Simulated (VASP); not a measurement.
# VSe2 in VASP: single point with PBE

Aim: the single point of VSe2 with PBE.

Everything below comes from runs of VASP 6.6.1. Logs are shortened: lines on timing, memory, paths and dates and some standing lists are left out, and cuts for length are marked.

## Step 1: The cell of the first run

The cell holds a slab with vacuum, 3 atoms: a = 3.341 Å, b = 3.341 Å, c = 18.200 Å, α = 90.00°, β = 90.00°, γ = 60.00°.

## Step 2: Single point, PBE, collinear spin, ferromagnetic start

Input file INCAR:

```
SYSTEM = VSe2
ALGO = Normal
EDIFF = 1E-6
ENCUT = 520
GGA = PE
ISIF = 2
ISMEAR = 0
ISPIN = 2
LASPH = .True.
LCHARG = .False.
LMAXMIX = 4
LORBIT = 11
LREAL = .False.
LWAVE = .False.
MAGMOM = 0 0 2
NBANDS = 24
NELM = 150
PREC = Accurate
SIGMA = 0.02
```

Input file KPOINTS:

```
k-points
0
Gamma
  9 9 1
  0 0 0
```

Input file POSCAR:

```
VSe2
1.0
    3.3405549543      0.0000000000      0.0000000000
    1.6702774772      2.8930054532      0.0000000000
    0.0000000000      0.0000000000     18.2000000000
Se V
2 1
Direct
    0.0000000000      0.0000000000      0.5877959050
    0.0000000000      0.0000000000      0.4122040950
    0.3333333333      0.3333333333      0.4999887947
```

Potentials or basis: VASP PAW PBE potentials, release 64 (Se, V_sv).

The run is started by

```
$ cat potpaw_PBE.64/Se/POTCAR potpaw_PBE.64/V_sv/POTCAR > POTCAR
$ mpirun -np 1 vasp_std > vasp.out
```

OUTCAR:

```text
SYSTEM = VSe2
   EDIFF = 1E-6
   ENCUT = 520
   GGA = PE
   ISIF = 2
   ISMEAR = 0
   ISPIN = 2
   LASPH = .True.
   LORBIT = 11
   LREAL = .False.
   NELM = 150
   PREC = Accurate

 ion  position               nearest neighbor table
   1  0.000  0.000  0.588-   3 2.50   3 2.50   3 2.50
   2  0.000  0.000  0.412-   3 2.50   3 2.50   3 2.50
   3  0.333  0.333  0.500-   2 2.50   2 2.50   2 2.50   1 2.50   1 2.50   1 2.50

  LATTYP: Found a hexagonal cell.
 ALAT       =     3.3405549544
 C/A-ratio  =     5.4481965568

  Lattice vectors:

 A1 = (  -1.6702774772,  -2.8930054532,   0.0000000000)
 A2 = (   3.3405549543,   0.0000000000,   0.0000000000)
 A3 = (   0.0000000000,   0.0000000000,  18.2000000000)

Analysis of symmetry for initial positions (statically):
=====================================================================
 Subroutine PRICEL returns:
 Original cell was already a primitive cell.

 Routine SETGRP: Setting up the symmetry group for a
 hexagonal supercell.

 Subroutine GETGRP returns: Found  6 space group operations
 (whereof  6 operations were pure point group operations)
 out of a pool of 24 trial point group operations.

The static configuration has the point symmetry C_3v.

Analysis of symmetry for dynamics (positions and initial velocities):
=====================================================================
 Subroutine PRICEL returns:
 Original cell was already a primitive cell.

 Routine SETGRP: Setting up the symmetry group for a
 hexagonal supercell.

 Subroutine GETGRP returns: Found  6 space group operations
 (whereof  6 operations were pure point group operations)
 out of a pool of 24 trial point group operations.

The dynamic configuration has the point symmetry C_3v.

Analysis of structural, dynamic, and magnetic symmetry:
=====================================================================
 Subroutine PRICEL returns:
 Original cell was already a primitive cell.

 Routine SETGRP: Setting up the symmetry group for a
 hexagonal supercell.

 Subroutine GETGRP returns: Found  6 space group operations
 (whereof  6 operations were pure point group operations)
 out of a pool of 24 trial point group operations.

The overall configuration has the point symmetry C_3v.

 Subroutine INISYM returns: Found  6 space group operations
 (whereof  6 operations are pure point group operations),
 and found     1 'primitive' translations

----------------------------------------------------------------------------------------

                                     Primitive cell

  volume of cell :     175.8892

  direct lattice vectors                    reciprocal lattice vectors
     3.340554954  0.000000000  0.000000000     0.299351459 -0.172830646  0.000000000
     1.670277477  2.893005453  0.000000000     0.000000000  0.345661291  0.000000000
     0.000000000  0.000000000 18.200000000     0.000000000  0.000000000  0.054945055

  length of vectors
     3.340554954  3.340554954 18.200000000     0.345661291  0.345661291  0.054945055

  position of ions in fractional coordinates (direct lattice)
     0.000000000  0.000000000  0.587795905
     0.000000000  0.000000000  0.412204095
     0.333333333  0.333333333  0.499988795

  ion indices of the primitive-cell ions
   primitive index   ion index
                 1           1
                 2           2
                 3           3

----------------------------------------------------------------------------------------

 KPOINTS: k-points

Automatic generation of k-mesh.
 Grid dimensions read from file:
 generate k-points for:    9    9    1

 Generating k-lattice:

  Cartesian coordinates                     Fractional coordinates (reciprocal lattice)
     0.033261273 -0.019203405  0.000000000     0.111111111 -0.000000000  0.000000000
     0.000000000  0.038406810  0.000000000     0.000000000  0.111111111  0.000000000
     0.000000000  0.000000000  0.054945055     0.000000000  0.000000000  1.000000000

  Length of vectors
     0.038406810  0.038406810  0.054945055

  Shift w.r.t. Gamma in fractional coordinates (k-lattice)
     0.000000000  0.000000000  0.000000000

 Subroutine IBZKPT returns following result:
 ===========================================

 Found     12 irreducible k-points:

 Following reciprocal coordinates:
            Coordinates               Weight
  0.000000  0.000000  0.000000      1.000000
  0.111111  0.000000  0.000000      6.000000
  0.222222  0.000000  0.000000      6.000000
  0.333333  0.000000  0.000000      6.000000
  0.444444  0.000000  0.000000      6.000000
  0.222222  0.111111  0.000000      6.000000
  0.333333  0.111111  0.000000     12.000000
  0.444444  0.111111  0.000000     12.000000
 -0.444444  0.111111  0.000000      6.000000
  0.444444  0.222222  0.000000      6.000000
 -0.444444  0.222222  0.000000     12.000000
 -0.333333  0.333333  0.000000      2.000000
   k-points           NKPTS =     12   k-points in BZ     NKDIM =     12   number of bands    NBANDS=     24
   number of dos      NEDOS =    301   number of ions     NIONS =      3
   total plane-waves  NPLWV = 109760
   dimension x,y,z NGX =    28 NGY =   28 NGZ =  140
   dimension x,y,z NGXF=    56 NGYF=   56 NGZF=  280
   ions per type =               2   1
   NGX,Y,Z   is equivalent  to a cutoff of  13.93, 13.93, 12.79 a.u.
   NGXF,Y,Z  is equivalent  to a cutoff of  27.87, 27.87, 25.58 a.u.
 SYSTEM =  VSe2
   PREC   = accura    normal or accurate (medium, high low for compatibility)
   ISTART =      0    job   : 0-new  1-cont  2-samecut
   ICHARG =      2    charge: 1-file 2-atom 10-const
   ISPIN  =      2    spin polarized calculation?
   LNONCOLLINEAR =      F non collinear calculations
   LSORBIT =      F    spin-orbit coupling
   LASPH  =      T    aspherical Exc in radial PAW
   ENCUT  =  520.0 eV  38.22 Ry    6.18 a.u.   6.21  6.21 33.84*2*pi/ulx,y,z
   NELM   =    150;   NELMIN=  2; NELMDL= -5     # of ELM steps
   EDIFF  = 0.1E-05   stopping-criterion for ELM
   LREAL  =      F    real-space projection
   EDIFFG = 0.1E-04   stopping-criterion for IOM
   NSW    =      0    number of steps for IOM
   IBRION =     -1    ionic relax: 0-MD 1-quasi-New 2-CG
   NFREE  =      0    steps in history (QN), initial steepest desc. (CG)
   ISIF   =      2    stress and relaxation
   ISYM   =      2    0-nonsym 1-usesym 2-fastsym
   POTIM  = 0.5000    time-step for ionic-motion
   TEBEG  =    0.0;   TEEND  =   0.0 temperature during run
   PSTRESS=    0.0 pullay stress
   NELECT =      25.0000    total number of electrons
   NUPDOWN=      -1.0000    fix difference up-down
   EMIN   =  10.00;   EMAX   =-10.00  energy-range for DOS
   EFERMI =   0.00;   METHOD = LEGACY
   ISMEAR =     0;   SIGMA  =   0.02  broadening in eV -4-tet -1-fermi 0-gaus
   EFERMI_NEDOS =   21; number of points for ismear=-14 and -15
   IALGO  =     38    algorithm
   IMIX   =      4    mixing-type and parameters
     AMIX     =   0.40;   BMIX     =  1.00
     AMIX_MAG =   1.60;   BMIX_MAG =  1.00
  volume/ion in A,a.u.               =      58.63       395.65
  Fermi-wavevector in a.u.,A,eV,Ry     =   0.854362  1.614509  9.931353  0.729934
  Thomas-Fermi vector in A             =   1.970946
   LORBIT       =     11    0 simple, 1 ext, 2 COOP (PROOUT), +10 PAW based schemes
   GGA     = PE    functional components
   LHFCALC =     F    Hartree Fock is set to
   AEXX    =    0.0000 exact exchange contribution
   IVDW    =     0    specifies the selected vdW correction
   LEPSILON=     F    determine dielectric tensor
   LRPA    =     F    only Hartree local field effects (RPA)
 spin polarized calculation
 Gauss-broadening in eV      SIGMA  =   0.02
  energy-cutoff  :      520.00
  volume of cell :      175.89
 maximum number of plane-waves:      4771
 NGX is ok and might be reduce to    28
   NGX = 13   NGY = 13   NGZ = 67

 number of electron      25.0000001 magnetization       0.9999761

 Free energy of the ion-electron system (eV)
  ---------------------------------------------------
  ext. energy  EPLUGINS =         0.00000000
  ---------------------------------------------------
  free energy    TOTEN  =       -18.13478002 eV

  energy without entropy =      -18.13478002  energy(sigma->0) =      -18.13478002

 E-fermi :  -1.8691     XC(G=0):  -4.1374

 val. band max:       -1.9549048508   @ k =  -0.3333   0.3333   0.0000
 cond. band min:      -1.7077286359   @ k =   0.4444   0.0000   0.0000
 fundamental gap:      0.2471762149
 Fermi energy:        -1.8690935873

 spin component 1

 k-point     1 :       0.0000    0.0000    0.0000
  band No.  band energies     occupation
      1     -66.6457      1.00000
      2     -40.5027      1.00000
      3     -40.5027      1.00000
      4     -40.3991      1.00000
      5     -15.8944      1.00000
      6     -14.8618      1.00000
[... 16 lines left out ...]
     23       6.6340      0.00000
     24       6.9211      0.00000
[... 273 lines left out ...]
      1     -66.6370      1.00000
      2     -40.5653      1.00000
      3     -40.5553      1.00000
      4     -40.3807      1.00000
      5     -14.0233      1.00000
      6     -13.4901      1.00000
[... 16 lines left out ...]
     23       8.6208      0.00000
     24       8.9719      0.00000
 Fermi energy:        -1.8690935873

 spin component 2

 k-point     1 :       0.0000    0.0000    0.0000
  band No.  band energies     occupation
      1     -65.6586      1.00000
      2     -39.4923      1.00000
      3     -39.4923      1.00000
      4     -39.4788      1.00000
      5     -15.9076      1.00000
      6     -14.9194      1.00000
[... 16 lines left out ...]
     23       6.7248      0.00000
     24       6.9473      0.00000
[... 274 lines left out ...]
      2     -39.5581      1.00000
      3     -39.5460      1.00000
      4     -39.4588      1.00000
      5     -14.0743      1.00000
      6     -13.5556      1.00000
[... 16 lines left out ...]
     23       8.7258      0.00000
     24       8.9764      0.00000

------------------------ aborting loop because EDIFF is reached ----------------------------------------

  FORCE on cell =-STRESS in cart. coord.  units (eV):
  Direction    XX          YY          ZZ          XY          YZ          ZX
  --------------------------------------------------------------------------------------
  -------------------------------------------------------------------------------------
  Total        0.0461044      0.0461044      0.0900294      0.0000000     -0.0000000      0.0000000
  in kB        0.4199658      0.4199658      0.8200793      0.0000000     -0.0000000      0.0000000
  external PRESSURE =       0.5533369 kB  Pullay stress =       0.0000000 kB

 VOLUME and BASIS-vectors are now :
 -----------------------------------------------------------------------------
  energy-cutoff  :      520.00
  volume of cell :      175.89
      direct lattice vectors                 reciprocal lattice vectors
     3.340554954  0.000000000  0.000000000     0.299351459 -0.172830646  0.000000000
     1.670277477  2.893005453  0.000000000     0.000000000  0.345661291  0.000000000
     0.000000000  0.000000000 18.200000000     0.000000000  0.000000000  0.054945055

 POSITION                                       TOTAL-FORCE (eV/Angst)
 -----------------------------------------------------------------------------------
      0.00000      0.00000     10.69789        -0.000000     -0.000000      0.028569
      0.00000      0.00000      7.50211        -0.000000     -0.000000     -0.031911
      1.67028      0.96434      9.09980         0.000000      0.000000      0.003343
 -----------------------------------------------------------------------------------
    total drift:                                0.000000      0.000000      0.000006

  FREE ENERGIE OF THE ION-ELECTRON SYSTEM (eV)
  ---------------------------------------------------
  free  energy   TOTEN  =       -18.1347800189 eV

  energy  without entropy=      -18.1347800189  energy(sigma->0) =      -18.13478002

 total charge

# of ion       s       p       d       tot
------------------------------------------
    1        1.479   2.324   0.045   3.848
    2        1.479   2.324   0.045   3.849
    3        2.231   6.200   3.036  11.467
--------------------------------------------------
tot          5.189  10.849   3.126  19.164

 magnetization (x)

# of ion       s       p       d       tot
------------------------------------------
    1       -0.001  -0.067   0.006  -0.063
    2       -0.001  -0.067   0.006  -0.063
    3        0.012   0.012   0.975   0.999
--------------------------------------------------
tot          0.009  -0.122   0.986   0.873
```

Run time: 2 min. Hardware: 1 thread of AMD EPYC 9R45 (Zen 5), shared host; peak memory 0.4 GiB.

Results:

```
Free energy                                           : -18.1348 eV
Largest force                                         : 0.032 eV/Å
Band gap on the k mesh                                : 0.25 eV, indirect (least direct gap 0.68 eV)
Net moment                                            : 1.00 μB per cell
Site moments                                          : Se -0.06; V +1.00 μB
Valence electrons inside the program's atomic spheres : Se 3.85; V 11.47
```

Forces in eV/Å, atoms in the order of the input:
```
Se   0.000  0.000  0.029
Se   0.000  0.000 -0.032
V    0.000  0.000  0.003
```
